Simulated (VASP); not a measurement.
# EuBrO (P4/nmm) in VASP: single point with LDA+U

Aim: the single point of EuBrO with LDA+U.

Program: VASP 6.6.1. These are calculated values, not measurements. Logs are shortened: lines on timing, memory, paths and dates and some standing lists are left out, and cuts for length are marked.

## 1. The cell of the first run

It takes space group P4/nmm (No. 129, tetragonal). The conventional cell has a = 3.855 Å, b = 3.855 Å, c = 7.691 Å, α = 90.00°, β = 90.00°, γ = 90.00°. Eu (site symmetry 4mm) has 4 O at 2.25 Å within 3.0 Å. Within 4.1 Å of Br (site symmetry 4mm) lie 6 Eu at 3.13 to 3.87 Å and 4 O at 3.32 Å and 8 Br at 3.56 to 3.86 Å. O (site symmetry -4m2) has 4 Eu at 2.25 Å and 4 O at 2.73 Å within 3.0 Å.

## 2. Single point, LDA+U, non-collinear spin, typed start, spin-orbit coupling

Contents of INCAR:

```
SYSTEM = EuBrO
PREC = Accurate
ENCUT = 520
EDIFF = 1E-6
ISMEAR = 0
SIGMA = 0.02
LREAL = .False.
LASPH = .True.
NELM = 150
ALGO = Normal
ISIF = 2
LWAVE = .False.
LCHARG = .True.
MAGMOM = 0 0 7 0 0 7 0 0 0 0 0 0 0 0 0 0 0 0
LORBIT = 11
LSORBIT = .True.
GGA_COMPAT = .False.
LORBMOM = .True.
LMAXMIX = 6
LDAU = .True.
LDAUTYPE = 2
LDAUL = 3 -1 -1
LDAUU = 6 0 0
LDAUJ = 0 0 0
LDAUPRINT = 1
GGA = CA
LVHAR = .True.
NBANDS = 76
KPAR = 4
```

Contents of KPOINTS:

```
Automatic mesh
0
Gamma
  6 6 4
  0 0 0
```

Contents of POSCAR:

```
EuBrO
1.0
    3.8554454382      0.0000000000      0.0000000000
    0.0000000000      3.8554454382      0.0000000000
    0.0000000000      0.0000000000      7.6909816793
Eu Br O
2 2 2
Direct
    0.0000000000      0.5000000000      0.1514759751
    0.5000000000      0.0000000000      0.8485240249
    0.0000000000      0.5000000000      0.6488299123
    0.5000000000      0.0000000000      0.3511700877
    0.0000000000      0.0000000000      0.0000000000
    0.5000000000      0.5000000000      0.0000000000
```

Potentials or basis: VASP PAW PBE potentials, release 64 (Eu, Br, O).

On the command line:

```bash
> cat potpaw_PBE.64/Eu/POTCAR potpaw_PBE.64/Br/POTCAR potpaw_PBE.64/O/POTCAR > POTCAR
> mpirun -np 4 vasp_ncl > vasp.out
```

OUTCAR:

```text
SYSTEM = EuBrO
   PREC = Accurate
   ENCUT = 520
   EDIFF = 1E-6
   ISMEAR = 0
   LREAL = .False.
   LASPH = .True.
   NELM = 150
   ISIF = 2
   LORBIT = 11
   LSORBIT = .True.
   GGA = CA

 ion  position               nearest neighbor table
   1  0.000  0.500  0.151-   5 2.25   6 2.25   5 2.25   6 2.25   4 3.13   4 3.13   4 3.13   4 3.13

   2  0.500  0.000  0.849-   5 2.25   6 2.25   6 2.25   5 2.25   3 3.13   3 3.13   3 3.13   3 3.13

   3  0.000  0.500  0.649-   2 3.13   2 3.13   2 3.13   2 3.13
   4  0.500  0.000  0.351-   1 3.13   1 3.13   1 3.13   1 3.13
   5  0.000  0.000  0.000-   1 2.25   2 2.25   1 2.25   2 2.25
   6  0.500  0.500  0.000-   1 2.25   2 2.25   2 2.25   1 2.25

  LATTYP: Found a simple tetragonal cell.
 ALAT       =     3.8554454382
 C/A-ratio  =     1.9948360838

  Lattice vectors:

 A1 = (   3.8554454382,   0.0000000000,   0.0000000000)
 A2 = (   0.0000000000,   3.8554454382,   0.0000000000)
 A3 = (   0.0000000000,   0.0000000000,   7.6909816793)

Analysis of symmetry for initial positions (statically):
=====================================================================
 Subroutine PRICEL returns:
 Original cell was already a primitive cell.

 Routine SETGRP: Setting up the symmetry group for a
 simple tetragonal supercell.

 Subroutine GETGRP returns: Found 16 space group operations
 (whereof  8 operations were pure point group operations)
 out of a pool of 16 trial point group operations.

The static configuration has the point symmetry D_2d.
 The point group associated with its full space group is D_4h.

Analysis of symmetry for dynamics (positions and initial velocities):
=====================================================================
 Subroutine PRICEL returns:
 Original cell was already a primitive cell.

 Routine SETGRP: Setting up the symmetry group for a
 simple tetragonal supercell.

 Subroutine GETGRP returns: Found 16 space group operations
 (whereof  8 operations were pure point group operations)
 out of a pool of 16 trial point group operations.

The dynamic configuration has the point symmetry D_2d.
 The point group associated with its full space group is D_4h.

Analysis of structural, dynamic, and magnetic symmetry:
=====================================================================
 Subroutine PRICEL returns:
 Original cell was already a primitive cell.

 Routine SETGRP: Setting up the symmetry group for a
 simple tetragonal supercell.

 Subroutine GETGRP returns: Found  8 space group operations
 (whereof  4 operations were pure point group operations)
 out of a pool of 16 trial point group operations.

The overall configuration has the point symmetry S_4 .
 The point group associated with its full space group is C_4h.

 Subroutine INISYM returns: Found  8 space group operations
 (whereof  4 operations are pure point group operations),
 and found     1 'primitive' translations

----------------------------------------------------------------------------------------

                                     Primitive cell

  volume of cell :     114.3223

  direct lattice vectors                    reciprocal lattice vectors
     3.855445438  0.000000000  0.000000000     0.259373402  0.000000000  0.000000000
     0.000000000  3.855445438  0.000000000     0.000000000  0.259373402  0.000000000
     0.000000000  0.000000000  7.690981679     0.000000000  0.000000000  0.130022413

  length of vectors
     3.855445438  3.855445438  7.690981679     0.259373402  0.259373402  0.130022413

[... 2072 lines left out ...]

 [... further k-points ...]

 [bands above 72 left out]

------------------------ aborting loop because EDIFF is reached ----------------------------------------

  FORCE on cell =-STRESS in cart. coord.  units (eV):
  Direction    XX          YY          ZZ          XY          YZ          ZX
  --------------------------------------------------------------------------------------
  -------------------------------------------------------------------------------------
  Total        0.8995978      0.8995978      0.2811320      0.0000056     -0.0000000      0.0000000
  in kB       12.6074737     12.6074737      3.9399439      0.0000783     -0.0000000      0.0000000
  external PRESSURE =       9.7182971 kB  Pullay stress =       0.0000000 kB

 VOLUME and BASIS-vectors are now :
 -----------------------------------------------------------------------------
  energy-cutoff  :      520.00
  volume of cell :      114.32
      direct lattice vectors                 reciprocal lattice vectors
     3.855445438  0.000000000  0.000000000     0.259373402  0.000000000  0.000000000
     0.000000000  3.855445438  0.000000000     0.000000000  0.259373402  0.000000000
     0.000000000  0.000000000  7.690981679     0.000000000  0.000000000  0.130022413

 POSITION                                       TOTAL-FORCE (eV/Angst)
 -----------------------------------------------------------------------------------
      0.00000      1.92772      1.16500        -0.000000      0.000000      0.048889
      1.92772      0.00000      6.52598         0.000000      0.000000     -0.048889
      0.00000      1.92772      4.99014         0.000000      0.000000     -0.019253
      1.92772      0.00000      2.70084         0.000000     -0.000000      0.019253
      0.00000      0.00000      0.00000        -0.000000      0.000000      0.000000
      1.92772      1.92772      0.00000         0.000000     -0.000000      0.000000
 -----------------------------------------------------------------------------------
    total drift:                               -0.000000      0.000000      0.000000

  FREE ENERGIE OF THE ION-ELECTRON SYSTEM (eV)
  ---------------------------------------------------
  free  energy   TOTEN  =       -53.3158968115 eV

  energy  without entropy=      -53.3158968115  energy(sigma->0) =      -53.31589681

 orbital moment (x)

 # of ion     p       d       f       tot
 ------------------------------------------------
  1         0.000   0.000   0.000   0.000
  2         0.000  -0.000   0.000   0.000
  3         0.000  -0.000   0.000   0.000
  4         0.000   0.000   0.000   0.000
  5         0.000   0.000   0.000   0.000
  6         0.000   0.000   0.000   0.000
 ------------------------------------------------
            0.000  -0.000   0.000   0.000

 orbital moment (y)

 # of ion     p       d       f       tot
 ------------------------------------------------
  1         0.000  -0.000   0.000   0.000
  2        -0.000  -0.000   0.000  -0.000
  3         0.000  -0.000   0.000  -0.000
  4         0.000  -0.000   0.000  -0.000
  5        -0.000   0.000   0.000  -0.000
  6        -0.000   0.000   0.000  -0.000
 ------------------------------------------------
            0.000  -0.000   0.000   0.000

 orbital moment (z)

 # of ion     p       d       f       tot
 ------------------------------------------------
  1        -0.015  -0.003  -0.069  -0.087
  2        -0.015  -0.003  -0.069  -0.087
  3        -0.001  -0.000   0.000  -0.001
  4        -0.001  -0.000   0.000  -0.001
  5         0.003   0.000   0.000   0.003
  6         0.003   0.000   0.000   0.003
 ------------------------------------------------
           -0.025  -0.007  -0.139  -0.170

 Spin-Orbit-Coupling matrix elements

 Ion:    1  E_soc:     -1.1421864
 l=   1
     0.0000000    -0.1518344    -0.1514628
    -0.1518344     0.0000000    -0.1518344
    -0.1514628    -0.1518344     0.0000000
 l=   2
     0.0000000    -0.0002010     0.0000000    -0.0002010    -0.0008149
    -0.0002010     0.0000000    -0.0005412    -0.0001596    -0.0002387
     0.0000000    -0.0005412     0.0000000    -0.0005412     0.0000000
    -0.0002010    -0.0001596    -0.0005412     0.0000000    -0.0002387
    -0.0008149    -0.0002387     0.0000000    -0.0002387     0.0000000
 l=   3
     0.0000000    -0.0074732     0.0000000     0.0000000     0.0000000    -0.0043164     0.0306266
    -0.0074732     0.0000000    -0.0087329     0.0000000    -0.0087329    -0.0004356    -0.0074732
     0.0000000    -0.0087329     0.0000000    -0.0271217    -0.0365957    -0.0056660     0.0000000
     0.0000000     0.0000000    -0.0271217     0.0000000    -0.0271217     0.0000000     0.0000000
[... 89 lines left out ...]
 l=   2
     0.0000000     0.0000000     0.0000000     0.0000000     0.0000000
     0.0000000     0.0000000     0.0000000     0.0000000     0.0000000
     0.0000000     0.0000000     0.0000000     0.0000000     0.0000000
     0.0000000     0.0000000     0.0000000     0.0000000     0.0000000
     0.0000000     0.0000000     0.0000000     0.0000000     0.0000000
 l=   3
     0.0000000     0.0000000     0.0000000     0.0000000     0.0000000     0.0000000     0.0000000
     0.0000000     0.0000000     0.0000000     0.0000000     0.0000000     0.0000000     0.0000000
     0.0000000     0.0000000     0.0000000     0.0000000     0.0000000     0.0000000     0.0000000
     0.0000000     0.0000000     0.0000000     0.0000000     0.0000000     0.0000000     0.0000000
     0.0000000     0.0000000     0.0000000     0.0000000     0.0000000     0.0000000     0.0000000
     0.0000000     0.0000000     0.0000000     0.0000000     0.0000000     0.0000000     0.0000000
     0.0000000     0.0000000     0.0000000     0.0000000     0.0000000     0.0000000     0.0000000

 total charge

# of ion       s       p       d       f       tot
--------------------------------------------------
    1        2.044   5.736   0.659   6.079  14.517
    2        2.044   5.736   0.659   6.079  14.517
    3        1.601   3.255   0.012   0.000   4.867
    4        1.601   3.255   0.012   0.000   4.867
    5        1.553   3.495   0.000   0.000   5.048
    6        1.553   3.495   0.000   0.000   5.048
--------------------------------------------------
tot         10.394  24.971   1.342  12.157  48.865

 magnetization (x)

# of ion       s       p       d       f       tot
--------------------------------------------------
    1        0.000   0.000   0.000   0.000   0.000
    2        0.000   0.000   0.000   0.000   0.000
    3       -0.000  -0.000   0.000   0.000  -0.000
    4        0.000  -0.000   0.000   0.000  -0.000
    5        0.000   0.000   0.000   0.000   0.000
    6        0.000   0.000   0.000   0.000   0.000
--------------------------------------------------
tot          0.000  -0.000   0.000   0.000  -0.000

 magnetization (y)

# of ion       s       p       d       f       tot
--------------------------------------------------
    1        0.000  -0.000   0.000  -0.000  -0.000
    2        0.000   0.000   0.000  -0.000   0.000
    3        0.000   0.000   0.000   0.000   0.000
    4        0.000   0.000   0.000   0.000   0.000
    5       -0.000  -0.000   0.000   0.000  -0.000
    6       -0.000  -0.000   0.000   0.000  -0.000
--------------------------------------------------
tot         -0.000  -0.000   0.000  -0.000  -0.000

 magnetization (z)

# of ion       s       p       d       f       tot
--------------------------------------------------
    1       -0.005  -0.073   0.069   5.883   5.874
    2       -0.005  -0.073   0.069   5.883   5.874
    3       -0.000  -0.014   0.000   0.000  -0.014
    4       -0.000  -0.014   0.000   0.000  -0.014
    5       -0.004  -0.038   0.000   0.000  -0.042
    6       -0.004  -0.038   0.000   0.000  -0.042
--------------------------------------------------
tot         -0.018  -0.251   0.138  11.766  11.635
```

It took 12 min on 4 MPI ranks of Intel Xeon 6975P-C (Granite Rapids), shared host; peak memory 0.72 GiB.

Results:

```yaml
Free_energy: -53.3159 eV
Pressure: 1.0 GPa
Largest_force: 0.049 eV/Å
Net_moment: 11.90 μB per cell
Valence_electrons_inside_the_program's_atomic_spheres: Eu 14.52; Br 4.87; O 5.05
```

Forces in eV/Å, atoms in the order of the input:
```
Eu   0.000  0.000  0.049
Eu   0.000  0.000 -0.049
Br   0.000  0.000 -0.019
Br   0.000  0.000  0.019
O    0.000  0.000  0.000
O    0.000  0.000  0.000
```

Moments on the atoms (μB; x, y, z):
```
Eu   0.00  0.00  5.87
Eu   0.00  0.00  5.87
Br   0.00  0.00 -0.01
Br   0.00  0.00 -0.01
O    0.00  0.00 -0.04
O    0.00  0.00 -0.04
```

Caveat: the PAW data sets were made with another functional, which shifts forces and pressure a little. The state reached can hang on the start; a lower one may exist.
